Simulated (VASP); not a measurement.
# LaCo5 (P6/mmm) in VASP: a series of runs

LaCo5 is run at these levels: PBEsol; tasks: single point.

Everything below comes from runs of VASP 6.6.1. Logs are shortened: lines on timing, memory, paths and dates and some standing lists are left out, and cuts for length are marked.

## (1) The cell of the first run

Symmetry: P6/mmm, No. 191, hexagonal system. The conventional cell has a = 4.841 Å, b = 4.841 Å, c = 3.890 Å, α = 90.00°, β = 90.00°, γ = 120.00°. Within 3.7 Å of La (site symmetry 6/mmm) lie 18 Co at 2.80 to 3.11 Å. Within 3.2 Å of Co (site symmetry -6m2) lie 9 Co at 2.39 to 2.80 Å and 3 La at 2.80 Å. Co (site symmetry mmm) has 8 Co at 2.39 to 2.42 Å and 4 La at 3.11 Å within 3.2 Å.

## (2) Single point, PBEsol, collinear spin, ferromagnetic start

INCAR

```
SYSTEM = LaCo5
PREC = Accurate
ENCUT = 520
EDIFF = 1E-6
ISMEAR = -1
SIGMA = 0.1
LREAL = .FALSE.
LASPH = .TRUE.
NELM = 150
ALGO = Normal
ISIF = 2
LWAVE = .FALSE.
LCHARG = .FALSE.
ISPIN = 2
MAGMOM = 0 2.5 2.5 2.5 2.5 2.5
LORBIT = 11
LMAXMIX = 6
GGA = PS
NBANDS = 41
```

KPOINTS

```
regular mesh
0
G
  7 7 8
  0 0 0
```

POSCAR

```
LaCo5
1.0
    4.8412118211      0.0000000000      0.0000000000
   -2.4206059106      4.1926124222      0.0000000000
    0.0000000000      0.0000000000      3.8897220997
La Co
1 5
Direct
    0.0000000000      0.0000000000      0.0000000000
    0.3333333333      0.6666666667      0.0000000000
    0.6666666667      0.3333333333      0.0000000000
    0.5000000000      0.0000000000      0.5000000000
    0.5000000000      0.5000000000      0.5000000000
    0.0000000000      0.5000000000      0.5000000000
```

Potentials or basis: VASP PAW PBE potentials, release 64 (La, Co).

Launch:

```bash
cat potpaw_PBE.64/La/POTCAR potpaw_PBE.64/Co/POTCAR > POTCAR
mpirun -np 1 vasp_std > vasp.out
```

OUTCAR:

```text
SYSTEM = LaCo5
   PREC = Accurate
   ENCUT = 520
   EDIFF = 1E-6
   ISMEAR = -1
   LREAL = .FALSE.
   LASPH = .TRUE.
   NELM = 150
   ISIF = 2
   ISPIN = 2
   LORBIT = 11
   GGA = PS

 ion  position               nearest neighbor table
   1  0.000  0.000  0.000-   2 2.80   3 2.80   3 2.80   2 2.80   3 2.80   2 2.80   5 3.11   5 3.11
                             5 3.11   5 3.11   4 3.11   4 3.11   4 3.11   4 3.11   6 3.11   6 3.11
   2  0.333  0.667  0.000-   6 2.39   6 2.39   4 2.39   4 2.39   5 2.39   5 2.39   3 2.80   3 2.80
                             1 2.80   1 2.80   1 2.80   3 2.80
   3  0.667  0.333  0.000-   6 2.39   6 2.39   4 2.39   4 2.39   5 2.39   5 2.39   2 2.80   2 2.80
                             1 2.80   1 2.80   1 2.80   2 2.80
   4  0.500  0.000  0.500-   2 2.39   3 2.39   2 2.39   3 2.39   6 2.42   6 2.42   5 2.42   5 2.42
                             1 3.11   1 3.11   1 3.11   1 3.11
   5  0.500  0.500  0.500-   2 2.39   3 2.39   2 2.39   3 2.39   6 2.42   6 2.42   4 2.42   4 2.42
                             1 3.11   1 3.11   1 3.11   1 3.11
   6  0.000  0.500  0.500-   2 2.39   3 2.39   2 2.39   3 2.39   4 2.42   4 2.42   5 2.42   5 2.42
                             1 3.11   1 3.11   1 3.11   1 3.11

  LATTYP: Found a hexagonal cell.
 ALAT       =     4.8412118211
 C/A-ratio  =     0.8034604234

  Lattice vectors:

 A1 = (   4.8412118211,   0.0000000000,   0.0000000000)
 A2 = (  -2.4206059106,   4.1926124222,   0.0000000000)
 A3 = (   0.0000000000,   0.0000000000,   3.8897220997)

Analysis of symmetry for initial positions (statically):
=====================================================================
 Subroutine PRICEL returns:
 Original cell was already a primitive cell.

 Routine SETGRP: Setting up the symmetry group for a
 hexagonal supercell.

 Subroutine GETGRP returns: Found 24 space group operations
 (whereof 24 operations were pure point group operations)
 out of a pool of 24 trial point group operations.

The static configuration has the point symmetry D_6h.

Analysis of symmetry for dynamics (positions and initial velocities):
=====================================================================
 Subroutine PRICEL returns:
 Original cell was already a primitive cell.

 Routine SETGRP: Setting up the symmetry group for a
 hexagonal supercell.

 Subroutine GETGRP returns: Found 24 space group operations
 (whereof 24 operations were pure point group operations)
 out of a pool of 24 trial point group operations.

The dynamic configuration has the point symmetry D_6h.

Analysis of structural, dynamic, and magnetic symmetry:
=====================================================================
 Subroutine PRICEL returns:
 Original cell was already a primitive cell.

 Routine SETGRP: Setting up the symmetry group for a
 hexagonal supercell.

 Subroutine GETGRP returns: Found 24 space group operations
 (whereof 24 operations were pure point group operations)
 out of a pool of 24 trial point group operations.

The overall configuration has the point symmetry D_6h.

 Subroutine INISYM returns: Found 24 space group operations
 (whereof 24 operations are pure point group operations),
 and found     1 'primitive' translations

----------------------------------------------------------------------------------------

                                     Primitive cell

  volume of cell :      78.9510

  direct lattice vectors                    reciprocal lattice vectors
     4.841211821  0.000000000  0.000000000     0.206559853  0.119257386  0.000000000
    -2.420605911  4.192612422  0.000000000     0.000000000  0.238514773  0.000000000
     0.000000000  0.000000000  3.889722100     0.000000000  0.000000000  0.257087775

  length of vectors
     4.841211821  4.841211821  3.889722100     0.238514773  0.238514773  0.257087775

  position of ions in fractional coordinates (direct lattice)
     0.000000000  0.000000000  0.000000000
     0.333333333  0.666666667  0.000000000
     0.666666667  0.333333333  0.000000000
     0.500000000  0.000000000  0.500000000
     0.500000000  0.500000000  0.500000000
     0.000000000  0.500000000  0.500000000

  ion indices of the primitive-cell ions
   primitive index   ion index
                 1           1
                 2           2
                 3           3
                 4           4
                 5           5
[... 59 lines left out ...]
   dimension x,y,z NGXF=    72 NGYF=   72 NGZF=   60
   ions per type =               1   5
   NGX,Y,Z   is equivalent  to a cutoff of  12.36, 12.36, 12.82 a.u.
   NGXF,Y,Z  is equivalent  to a cutoff of  24.72, 24.72, 25.64 a.u.
 SYSTEM =  LaCo5
   PREC   = accura    normal or accurate (medium, high low for compatibility)
   ISTART =      0    job   : 0-new  1-cont  2-samecut
   ICHARG =      2    charge: 1-file 2-atom 10-const
   ISPIN  =      2    spin polarized calculation?
   LNONCOLLINEAR =      F non collinear calculations
   LSORBIT =      F    spin-orbit coupling
   LASPH  =      T    aspherical Exc in radial PAW
   ENCUT  =  520.0 eV  38.22 Ry    6.18 a.u.   9.00  9.00  7.23*2*pi/ulx,y,z
   NELM   =    150;   NELMIN=  2; NELMDL= -5     # of ELM steps
   EDIFF  = 0.1E-05   stopping-criterion for ELM
   LREAL  =      F    real-space projection
   EDIFFG = 0.1E-04   stopping-criterion for IOM
   NSW    =      0    number of steps for IOM
   IBRION =     -1    ionic relax: 0-MD 1-quasi-New 2-CG
   NFREE  =      0    steps in history (QN), initial steepest desc. (CG)
   ISIF   =      2    stress and relaxation
   ISYM   =      2    0-nonsym 1-usesym 2-fastsym
   POTIM  = 0.5000    time-step for ionic-motion
   TEBEG  =    0.0;   TEEND  =   0.0 temperature during run
   PSTRESS=    0.0 pullay stress
   NELECT =      56.0000    total number of electrons
   NUPDOWN=      -1.0000    fix difference up-down
   EMIN   =  10.00;   EMAX   =-10.00  energy-range for DOS
   EFERMI =   0.00;   METHOD = LEGACY
   ISMEAR =    -1;   SIGMA  =   0.10  broadening in eV -4-tet -1-fermi 0-gaus
   EFERMI_NEDOS =   21; number of points for ismear=-14 and -15
   IALGO  =     38    algorithm
   IMIX   =      4    mixing-type and parameters
     AMIX     =   0.40;   BMIX     =  1.00
     AMIX_MAG =   1.60;   BMIX_MAG =  1.00
  volume/ion in A,a.u.               =      13.16        88.80
  Fermi-wavevector in a.u.,A,eV,Ry     =   1.459996  2.758993 29.002026  2.131589
  Thomas-Fermi vector in A             =   2.576498
   LORBIT       =     11    0 simple, 1 ext, 2 COOP (PROOUT), +10 PAW based schemes
   GGA     = PS    functional components
   LHFCALC =     F    Hartree Fock is set to
   AEXX    =    0.0000 exact exchange contribution
   IVDW    =     0    specifies the selected vdW correction
   LEPSILON=     F    determine dielectric tensor
   LRPA    =     F    only Hartree local field effects (RPA)
 spin polarized calculation
  energy-cutoff  :      520.00
  volume of cell :       78.95
 maximum number of plane-waves:      2142
 NGX is ok and might be reduce to    36
   NGX = 17   NGY = 17   NGZ = 15

 number of electron      56.0000000 magnetization      12.5000000

 number of electron      56.0000018 magnetization       6.3912852

 Free energy of the ion-electron system (eV)
  ---------------------------------------------------
  ext. energy  EPLUGINS =         0.00000000
  ---------------------------------------------------
  free energy    TOTEN  =       -44.04699226 eV

  energy without entropy =      -43.74638161  energy(sigma->0) =      -43.89668694

 E-fermi :  10.6418     XC(G=0): -12.8831

 val. band max:       10.6402685099   @ k =   0.2857  -0.0000   0.5000
 cond. band min:      10.6466535228   @ k =   0.4286   0.1429   0.0000
 fundamental gap:      0.0063850129
 Fermi energy:        10.6417545421

 spin component 1

 k-point     1 :       0.0000    0.0000    0.0000
  band No.  band energies     occupation
      1     -20.5614      1.00000
      2      -4.7151      1.00000
      3      -4.7151      1.00000
      4      -4.1615      1.00000
      5       2.9049      1.00000
      6       5.6761      1.00000
[... 1021 lines left out ...]
     39      14.4658      0.00000
     40      14.5600      0.00000

 [... further k-points ...]

 spin component 2

 k-point     1 :       0.0000    0.0000    0.0000
  band No.  band energies     occupation
      1     -20.6755      1.00000
      2      -4.8154      1.00000
      3      -4.8154      1.00000
      4      -4.2727      1.00000
      5       3.0210      1.00000
      6       6.5848      1.00000
[... 1021 lines left out ...]
     39      14.4496      0.00000
     40      14.5099      0.00000

 [... further k-points ...]

 [bands above 40 left out]

------------------------ aborting loop because EDIFF is reached ----------------------------------------

  FORCE on cell =-STRESS in cart. coord.  units (eV):
  Direction    XX          YY          ZZ          XY          YZ          ZX
  --------------------------------------------------------------------------------------
  -------------------------------------------------------------------------------------
  Total        3.6031476      3.6031476      3.5634816     -0.0000000      0.0000000      0.0000000
  in kB       73.1198454     73.1198454     72.3148903     -0.0000000      0.0000000      0.0000000
  external PRESSURE =      72.8515271 kB  Pullay stress =       0.0000000 kB

 VOLUME and BASIS-vectors are now :
 -----------------------------------------------------------------------------
  energy-cutoff  :      520.00
  volume of cell :       78.95
      direct lattice vectors                 reciprocal lattice vectors
     4.841211821  0.000000000  0.000000000     0.206559853  0.119257386  0.000000000
    -2.420605911  4.192612422  0.000000000     0.000000000  0.238514773  0.000000000
     0.000000000  0.000000000  3.889722100     0.000000000  0.000000000  0.257087775

 POSITION                                       TOTAL-FORCE (eV/Angst)
 -----------------------------------------------------------------------------------
      0.00000      0.00000      0.00000         0.000000      0.000000      0.000000
     -0.00000      2.79507      0.00000         0.000000      0.000000      0.000000
      2.42061      1.39754      0.00000        -0.000000     -0.000000      0.000000
      2.42061      0.00000      1.94486         0.000000      0.000000      0.000000
      1.21030      2.09631      1.94486         0.000000      0.000000      0.000000
     -1.21030      2.09631      1.94486         0.000000      0.000000      0.000000
 -----------------------------------------------------------------------------------
    total drift:                                0.000000      0.000000      0.000000

  FREE ENERGIE OF THE ION-ELECTRON SYSTEM (eV)
  ---------------------------------------------------
  free  energy   TOTEN  =       -44.0469922613 eV

  energy  without entropy=      -43.7463816131  energy(sigma->0) =      -43.89668694

 total charge

# of ion       s       p       d       f       tot
--------------------------------------------------
    1        2.086   5.584   0.977   0.228   8.874
    2        0.537   0.492   7.342   0.000   8.371
    3        0.537   0.492   7.342   0.000   8.371
    4        0.545   0.512   7.302   0.000   8.359
    5        0.545   0.512   7.302   0.000   8.359
    6        0.545   0.512   7.302   0.000   8.359
--------------------------------------------------
tot          4.796   8.104  37.567   0.228  50.695

 magnetization (x)

# of ion       s       p       d       f       tot
--------------------------------------------------
    1       -0.017  -0.009  -0.141  -0.025  -0.193
    2        0.005  -0.031   1.393   0.000   1.368
    3        0.005  -0.031   1.393   0.000   1.368
    4       -0.006  -0.031   1.381   0.000   1.344
    5       -0.006  -0.031   1.381   0.000   1.344
    6       -0.006  -0.031   1.381   0.000   1.344
--------------------------------------------------
tot         -0.024  -0.163   6.787  -0.025   6.574
```

Wall time 3.4 min (1 thread of Intel Xeon 6975P-C (Granite Rapids), shared host); peak memory 0.35 GiB.

What came out:

```yaml
Free_energy: -44.0470 eV
Pressure: 7.3 GPa
Net_moment: 6.39 μB per cell
Site_moments: La -0.19; Co +1.37, +1.34 (each value once) μB
Valence_electrons_inside_the_program's_atomic_spheres: La 8.87; Co 8.37, 8.36 (each value once)
```

Stress tensor (GPa, compression positive):
```
7.31 0.00 0.00
0.00 7.31 0.00
0.00 0.00 7.23
```

Levels at points of the mesh, in eV from the Fermi level:
Spin up:
| k point | band 28 | band 29 | band 30 | band 31 | band 32 | band 33 | band 34 | band 35 |
| --- | --- | --- | --- | --- | --- | --- | --- | --- |
| (0.00, 0.00, 0.00) | -0.18 | -0.18 | -0.13 | 0.63 | 1.38 | 1.38 | 1.62 | 2.31 |
| (0.00, 0.00, 0.50) | -0.87 | -0.23 | -0.23 | -0.20 | -0.20 | -0.13 | 0.84 | 0.84 |
Spin down:
| k point | band 21 | band 22 | band 23 | band 24 | band 25 | band 26 | band 27 | band 28 | band 29 | band 30 |
| --- | --- | --- | --- | --- | --- | --- | --- | --- | --- | --- |
| (0.00, 0.00, 0.00) | -0.42 | -0.42 | -0.09 | -0.09 | 0.15 | 0.22 | 0.22 | 1.31 | 1.31 | 1.31 |
| (0.00, 0.00, 0.50) | -0.47 | -0.47 | 0.02 | 0.10 | 0.10 | 0.16 | 0.16 | 0.45 | 0.57 | 0.57 |

Caveat: the cell stands under pressure; the PAW data sets were made with another functional, which shifts forces and pressure a little; spin-orbit coupling is left out, which moves the levels of the heavy elements.

## (3) Single point, PBEsol, collinear spin, ferromagnetic start

This run uses another cell than the first one, of 13.31 Å³/atom.

INCAR

```
SYSTEM = LaCo5
  PREC = Accurate
  ENCUT = 520
  EDIFF = 1E-6
  ISMEAR = -1
  SIGMA = 0.1
  LREAL = .False.
  LASPH = .True.
  NELM = 150
  ALGO = Normal
  ISIF = 2
  LWAVE = .False.
  LCHARG = .False.
  ISPIN = 2
  MAGMOM = 0 2.5 2.5 2.5 2.5 2.5
  LORBIT = 11
  LMAXMIX = 6
  GGA = PS
  NBANDS = 41
```

KPOINTS

```
Automatic mesh
0
Gamma
  7 7 8
  0 0 0
```

Edit POSCAR of step 2 so:

```diff
@@ -2,5 +2,5 @@
 1.0
-    4.8412118211      0.0000000000      0.0000000000
-   -2.4206059106      4.1926124222      0.0000000000
-    0.0000000000      0.0000000000      3.8897220997
+    4.8637664675      0.0000000000      0.0000000000
+   -2.4318832337      4.2121453189      0.0000000000
+    0.0000000000      0.0000000000      3.8978589473
 La Co
```

Potentials or basis: VASP PAW PBE potentials, release 64 (La, Co).

Launch:

```bash
cat potpaw_PBE.64/La/POTCAR potpaw_PBE.64/Co/POTCAR > POTCAR
mpirun -np 1 vasp_std > vasp.out
```

Run time: 3.4 min. Hardware: 1 thread of Intel Xeon 6975P-C (Granite Rapids), shared host; peak memory 0.36 GiB.

It converged, with:

```
Free energy                                           : -44.0829 eV
Pressure                                              : 5.3 GPa
Net moment                                            : 6.46 μB per cell
Site moments                                          : La -0.20; Co +1.38, +1.36 (each value once) μB
Valence electrons inside the program's atomic spheres : La 8.85; Co 8.35, 8.34 (each value once)
```

Stress tensor (GPa, compression positive):
```
5.34 0.00 0.00
0.00 5.34 0.00
0.00 0.00 5.27
```

Levels at points of the mesh, in eV from the Fermi level:
Spin up:
| k point | band 27 | band 28 | band 29 | band 30 | band 31 | band 32 | band 33 | band 34 | band 35 | band 36 |
| --- | --- | --- | --- | --- | --- | --- | --- | --- | --- | --- |
| (0.00, 0.00, 0.00) | -1.13 | -0.21 | -0.21 | -0.17 | 0.59 | 1.34 | 1.34 | 1.62 | 2.27 | 2.60 |
| (0.00, 0.00, 0.50) | -0.89 | -0.89 | -0.23 | -0.23 | -0.23 | -0.23 | -0.17 | 0.82 | 0.82 | 0.89 |
Spin down:
| k point | band 23 | band 24 | band 25 | band 26 | band 27 | band 28 |
| --- | --- | --- | --- | --- | --- | --- |
| (0.00, 0.00, 0.00) | -0.08 | -0.08 | 0.15 | 0.22 | 0.22 | 1.28 |
| (0.00, 0.00, 0.50) | 0.02 | 0.10 | 0.10 | 0.16 | 0.16 | 0.45 |

Caveat: the cell stands under pressure; the PAW data sets were made with another functional, which shifts forces and pressure a little; spin-orbit coupling is left out, which moves the levels of the heavy elements.
